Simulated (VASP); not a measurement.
# W3N4 (Pm-3m) in VASP: single point with PBEsol

Aim: the single point of W3N4 with PBEsol.

Program: VASP 6.6.1. These are calculated values, not measurements. Logs are shortened: lines on timing, memory, paths and dates and some standing lists are left out, and cuts for length are marked.

### Step 1. The cell of the first run

It takes space group Pm-3m (No. 221, cubic). The conventional cell has a = 4.181 Å, b = 4.181 Å, c = 4.181 Å, α = 90.00°, β = 90.00°, γ = 90.00°. Within 2.8 Å of W (site symmetry 4/mmm) lie 6 N at 2.09 Å. N (site symmetry m-3m) has 6 W at 2.09 Å within 2.8 Å. Within 2.8 Å of N (site symmetry 4/mmm) lie 4 W at 2.09 Å.

### Step 2. Single point, PBEsol

The input, INCAR:

```
PREC     = Accurate       # precision mode
ENCUT    = 520            # plane-wave cutoff, eV
EDIFF    = 1E-6           # SCF threshold, eV
ISMEAR   = -1             # smearing method
SIGMA    = 0.15           # smearing width, eV
LREAL    = F              # projectors in reciprocal space
LASPH    = T              # aspherical terms in the spheres
NELM     = 100            # most SCF steps
ALGO     = Normal         # electronic algorithm
ISIF     = 2              # what is computed and relaxed
LWAVE    = F              # write WAVECAR
LCHARG   = T              # write CHGCAR
GGA      = PS             # functional
LELF     = T              # ELF
LVHAR    = T            
NBANDS   = 40             # bands
```

The input, KPOINTS:

```
Automatic mesh
0
Gamma
  8 8 8
```

The input, POSCAR:

```
W3N4
1.0
    4.1808777888      0.0000000000      0.0000000000
    0.0000000000      4.1808777888      0.0000000000
    0.0000000000      0.0000000000      4.1808777888
W N
3 4
Direct
    0.5000000000      0.5000000000      0.0000000000
    0.0000000000      0.5000000000      0.5000000000
    0.5000000000      0.0000000000      0.5000000000
    0.5000000000      0.5000000000      0.5000000000
    0.5000000000      0.0000000000      0.0000000000
    0.0000000000      0.5000000000      0.0000000000
    0.0000000000      0.0000000000      0.5000000000
```

Potentials or basis: VASP PAW PBE potentials, release 64 (W_sv, N).

Started as:

```
> cat potpaw_PBE.64/W_sv/POTCAR potpaw_PBE.64/N/POTCAR > POTCAR
> mpirun -np 1 vasp_std > vasp.out
```

OUTCAR:

```text
PREC = Accurate
   ENCUT = 520
   EDIFF = 1E-6
   ISMEAR = -1
   LREAL = F
   LASPH = T
   NELM = 100
   ISIF = 2
   GGA = PS

 ion  position               nearest neighbor table
   1  0.500  0.500  0.000-   4 2.09   5 2.09   6 2.09   4 2.09   5 2.09   6 2.09   3 2.96   3 2.96
                             3 2.96   2 2.96   3 2.96   2 2.96   2 2.96   2 2.96
   2  0.000  0.500  0.500-   4 2.09   6 2.09   7 2.09   6 2.09   7 2.09   4 2.09   3 2.96   3 2.96
                             1 2.96   1 2.96   3 2.96   1 2.96   1 2.96   3 2.96
   3  0.500  0.000  0.500-   4 2.09   5 2.09   7 2.09   5 2.09   4 2.09   7 2.09   2 2.96   1 2.96
                             2 2.96   1 2.96   1 2.96   2 2.96   1 2.96   2 2.96
   4  0.500  0.500  0.500-   1 2.09   2 2.09   3 2.09   1 2.09   3 2.09   2 2.09
   5  0.500  0.000  0.000-   1 2.09   3 2.09   3 2.09   1 2.09
   6  0.000  0.500  0.000-   1 2.09   2 2.09   2 2.09   1 2.09
   7  0.000  0.000  0.500-   2 2.09   3 2.09   2 2.09   3 2.09

  LATTYP: Found a simple cubic cell.
 ALAT       =     4.1808777888

  Lattice vectors:

 A1 = (   4.1808777888,   0.0000000000,   0.0000000000)
 A2 = (   0.0000000000,   4.1808777888,   0.0000000000)
 A3 = (   0.0000000000,   0.0000000000,   4.1808777888)

Analysis of symmetry for initial positions (statically):
=====================================================================
 Subroutine PRICEL returns:
 Original cell was already a primitive cell.

 Routine SETGRP: Setting up the symmetry group for a
 simple cubic supercell.

 Subroutine GETGRP returns: Found 48 space group operations
 (whereof 48 operations were pure point group operations)
 out of a pool of 48 trial point group operations.

The static configuration has the point symmetry O_h .

Analysis of symmetry for dynamics (positions and initial velocities):
=====================================================================
 Subroutine PRICEL returns:
 Original cell was already a primitive cell.

 Routine SETGRP: Setting up the symmetry group for a
 simple cubic supercell.

 Subroutine GETGRP returns: Found 48 space group operations
 (whereof 48 operations were pure point group operations)
 out of a pool of 48 trial point group operations.

The dynamic configuration has the point symmetry O_h .

 Subroutine INISYM returns: Found 48 space group operations
 (whereof 48 operations are pure point group operations),
 and found     1 'primitive' translations

----------------------------------------------------------------------------------------

                                     Primitive cell

  volume of cell :      73.0807

  direct lattice vectors                    reciprocal lattice vectors
     4.180877789  0.000000000  0.000000000     0.239184222  0.000000000  0.000000000
     0.000000000  4.180877789  0.000000000     0.000000000  0.239184222  0.000000000
     0.000000000  0.000000000  4.180877789     0.000000000  0.000000000  0.239184222

  length of vectors
     4.180877789  4.180877789  4.180877789     0.239184222  0.239184222  0.239184222

  position of ions in fractional coordinates (direct lattice)
     0.500000000  0.500000000  0.000000000
     0.000000000  0.500000000  0.500000000
     0.500000000  0.000000000  0.500000000
     0.500000000  0.500000000  0.500000000
     0.500000000  0.000000000  0.000000000
     0.000000000  0.500000000  0.000000000
     0.000000000  0.000000000  0.500000000

  ion indices of the primitive-cell ions
   primitive index   ion index
                 1           1
                 2           2
                 3           3
                 4           4
                 5           5
                 6           6
                 7           7

----------------------------------------------------------------------------------------

 KPOINTS: Automatic mesh

Automatic generation of k-mesh.
 Grid dimensions read from file:
 generate k-points for:    8    8    8

 Generating k-lattice:

  Cartesian coordinates                     Fractional coordinates (reciprocal lattice)
     0.029898028  0.000000000  0.000000000     0.125000000  0.000000000  0.000000000
     0.000000000  0.029898028  0.000000000     0.000000000  0.125000000  0.000000000
     0.000000000  0.000000000  0.029898028     0.000000000  0.000000000  0.125000000

  Length of vectors
     0.029898028  0.029898028  0.029898028

  Shift w.r.t. Gamma in fractional coordinates (k-lattice)
     0.000000000  0.000000000  0.000000000

 Subroutine IBZKPT returns following result:
 ===========================================

 Found     35 irreducible k-points:

 Following reciprocal coordinates:
            Coordinates               Weight
  0.000000  0.000000  0.000000      1.000000
  0.125000  0.000000  0.000000      6.000000
  0.250000  0.000000  0.000000      6.000000
  0.375000  0.000000  0.000000      6.000000
  0.500000  0.000000  0.000000      3.000000
  0.125000  0.125000  0.000000     12.000000
[... 16 lines left out ...]
  0.375000  0.375000  0.125000     24.000000
  0.500000  0.375000  0.125000     24.000000
 [... further k-points ...]
   k-points           NKPTS =     35   k-points in BZ     NKDIM =     35   number of bands    NBANDS=     40
   number of dos      NEDOS =    301   number of ions     NIONS =      7
   total plane-waves  NPLWV =  32768
   dimension x,y,z NGX =    32 NGY =   32 NGZ =   32
   dimension x,y,z NGXF=    64 NGYF=   64 NGZF=   64
   ions per type =               3   4
   NGX,Y,Z   is equivalent  to a cutoff of  12.72, 12.72, 12.72 a.u.
   NGXF,Y,Z  is equivalent  to a cutoff of  25.45, 25.45, 25.45 a.u.
 SYSTEM =  unknown system
   PREC   = accura    normal or accurate (medium, high low for compatibility)
   ISTART =      0    job   : 0-new  1-cont  2-samecut
   ICHARG =      2    charge: 1-file 2-atom 10-const
   ISPIN  =      1    spin polarized calculation?
   LNONCOLLINEAR =      F non collinear calculations
   LSORBIT =      F    spin-orbit coupling
   LASPH  =      T    aspherical Exc in radial PAW
   ENCUT  =  520.0 eV  38.22 Ry    6.18 a.u.   7.77  7.77  7.77*2*pi/ulx,y,z
   NELM   =    100;   NELMIN=  2; NELMDL= -5     # of ELM steps
   EDIFF  = 0.1E-05   stopping-criterion for ELM
   LREAL  =      F    real-space projection
   EDIFFG = 0.1E-04   stopping-criterion for IOM
   NSW    =      0    number of steps for IOM
   IBRION =     -1    ionic relax: 0-MD 1-quasi-New 2-CG
   NFREE  =      0    steps in history (QN), initial steepest desc. (CG)
   ISIF   =      2    stress and relaxation
   ISYM   =      2    0-nonsym 1-usesym 2-fastsym
   POTIM  = 0.5000    time-step for ionic-motion
   TEBEG  =    0.0;   TEEND  =   0.0 temperature during run
   PSTRESS=    0.0 pullay stress
   NELECT =      62.0000    total number of electrons
   NUPDOWN=      -1.0000    fix difference up-down
   EMIN   =  10.00;   EMAX   =-10.00  energy-range for DOS
   EFERMI =   0.00;   METHOD = LEGACY
   ISMEAR =    -1;   SIGMA  =   0.15  broadening in eV -4-tet -1-fermi 0-gaus
   EFERMI_NEDOS =   21; number of points for ismear=-14 and -15
   IALGO  =     38    algorithm
   IMIX   =      4    mixing-type and parameters
     AMIX     =   0.40;   BMIX     =  1.00
     AMIX_MAG =   1.60;   BMIX_MAG =  1.00
  volume/ion in A,a.u.               =      10.44        70.45
  Fermi-wavevector in a.u.,A,eV,Ry     =   1.549784  2.928668 32.678899  2.401831
  Thomas-Fermi vector in A             =   2.654542
   LORBIT       =      0    0 simple, 1 ext, 2 COOP (PROOUT), +10 PAW based schemes
   GGA     = PS    functional components
   LHFCALC =     F    Hartree Fock is set to
   AEXX    =    0.0000 exact exchange contribution
   IVDW    =     0    specifies the selected vdW correction
   LEPSILON=     F    determine dielectric tensor
   LRPA    =     F    only Hartree local field effects (RPA)
 non-spin polarized calculation
  energy-cutoff  :      520.00
  volume of cell :       73.08
 maximum number of plane-waves:      1996
 NGX is ok and might be reduce to    32
   NGX = 15   NGY = 15   NGZ = 15

 number of electron      62.0000000 magnetization

 Free energy of the ion-electron system (eV)
  ---------------------------------------------------
  ext. energy  EPLUGINS =         0.00000000
  ---------------------------------------------------
  free energy    TOTEN  =       -77.41008401 eV

  energy without entropy =      -77.15325574  energy(sigma->0) =      -77.28166988

 E-fermi :  10.7968     XC(G=0): -13.3283

 val. band max:       10.7895847423   @ k =   0.5000   0.0000   0.0000
 cond. band min:      10.8026513859   @ k =   0.5000   0.1250   0.1250
 fundamental gap:      0.0130666436
 Fermi energy:        10.7968201992

 k-point     1 :       0.0000    0.0000    0.0000
  band No.  band energies     occupation
      1     -64.9152      2.00000
      2     -64.8422      2.00000
      3     -64.8422      2.00000
      4     -29.5688      2.00000
      5     -29.5688      2.00000
      6     -29.5688      2.00000
[... 32 lines left out ...]
     39      13.5519      0.00000
     40      13.5519      0.00000

 k-point     2 :       0.1250    0.0000    0.0000
  band No.  band energies     occupation
      1     -64.9127      2.00000
      2     -64.8446      2.00000
      3     -64.8422      2.00000
      4     -29.5576      2.00000
      5     -29.5576      2.00000
      6     -29.5519      2.00000
[... 32 lines left out ...]
     39      13.4404      0.00000
     40      13.5531      0.00000

 k-point     3 :       0.2500    0.0000    0.0000
  band No.  band energies     occupation
      1     -64.9059      2.00000
      2     -64.8514      2.00000
      3     -64.8421      2.00000
      4     -29.5285      2.00000
      5     -29.5285      2.00000
      6     -29.5039      2.00000
[... 853 lines left out ...]
  band No.  band energies     occupation
      1     -64.8803      2.00000
      2     -64.8627      2.00000
      3     -64.8557      2.00000
      4     -29.7322      2.00000
      5     -29.3524      2.00000
      6     -29.3278      2.00000
[... 32 lines left out ...]
     39      15.0447      0.00000
     40      15.3407      0.00000

 k-point    24 :       0.5000    0.3750    0.1250
  band No.  band energies     occupation
      1     -64.8748      2.00000
      2     -64.8662      2.00000
      3     -64.8576      2.00000
      4     -29.7477      2.00000
      5     -29.3629      2.00000
      6     -29.3220      2.00000
[... 32 lines left out ...]
     39      15.0958      0.00000
     40      15.2389      0.00000

 [... further k-points ...]
[... 5 lines left out ...]
  --------------------------------------------------------------------------------------
  -------------------------------------------------------------------------------------
  Total        0.7157470      0.7157470      0.7157470      0.0000000      0.0000000      0.0000000
  in kB       15.6916170     15.6916170     15.6916170      0.0000000      0.0000000      0.0000000
  external PRESSURE =      15.6916170 kB  Pullay stress =       0.0000000 kB

 VOLUME and BASIS-vectors are now :
 -----------------------------------------------------------------------------
  energy-cutoff  :      520.00
  volume of cell :       73.08
      direct lattice vectors                 reciprocal lattice vectors
     4.180877789  0.000000000  0.000000000     0.239184222  0.000000000  0.000000000
     0.000000000  4.180877789  0.000000000     0.000000000  0.239184222  0.000000000
     0.000000000  0.000000000  4.180877789     0.000000000  0.000000000  0.239184222

 POSITION                                       TOTAL-FORCE (eV/Angst)
 -----------------------------------------------------------------------------------
      2.09044      2.09044      0.00000         0.000000      0.000000      0.000000
      0.00000      2.09044      2.09044         0.000000      0.000000      0.000000
      2.09044      0.00000      2.09044         0.000000      0.000000      0.000000
      2.09044      2.09044      2.09044         0.000000      0.000000      0.000000
      2.09044      0.00000      0.00000         0.000000      0.000000      0.000000
      0.00000      2.09044      0.00000         0.000000      0.000000      0.000000
      0.00000      0.00000      2.09044         0.000000      0.000000      0.000000
 -----------------------------------------------------------------------------------
    total drift:                                0.000000     -0.000000     -0.000000

  FREE ENERGIE OF THE ION-ELECTRON SYSTEM (eV)
  ---------------------------------------------------
  free  energy   TOTEN  =       -77.4100840143 eV

  energy  without entropy=      -77.1532557440  energy(sigma->0) =      -77.28166988
```

It took 35 s on 1 thread of Intel Xeon 6975P-C (Granite Rapids), shared host; peak memory 0.22 GiB.

What came out:

| Item | Value |
| --- | --- |
| Free energy | -77.4101 eV |
| Pressure | 1.6 GPa |
| Band gap on the k mesh | zero (bands 31 and 32 overlap by 2.40 eV) |

Caveat: the PAW data sets were made with another functional, which shifts forces and pressure a little; spin-orbit coupling is left out, which moves the levels of the heavy elements.
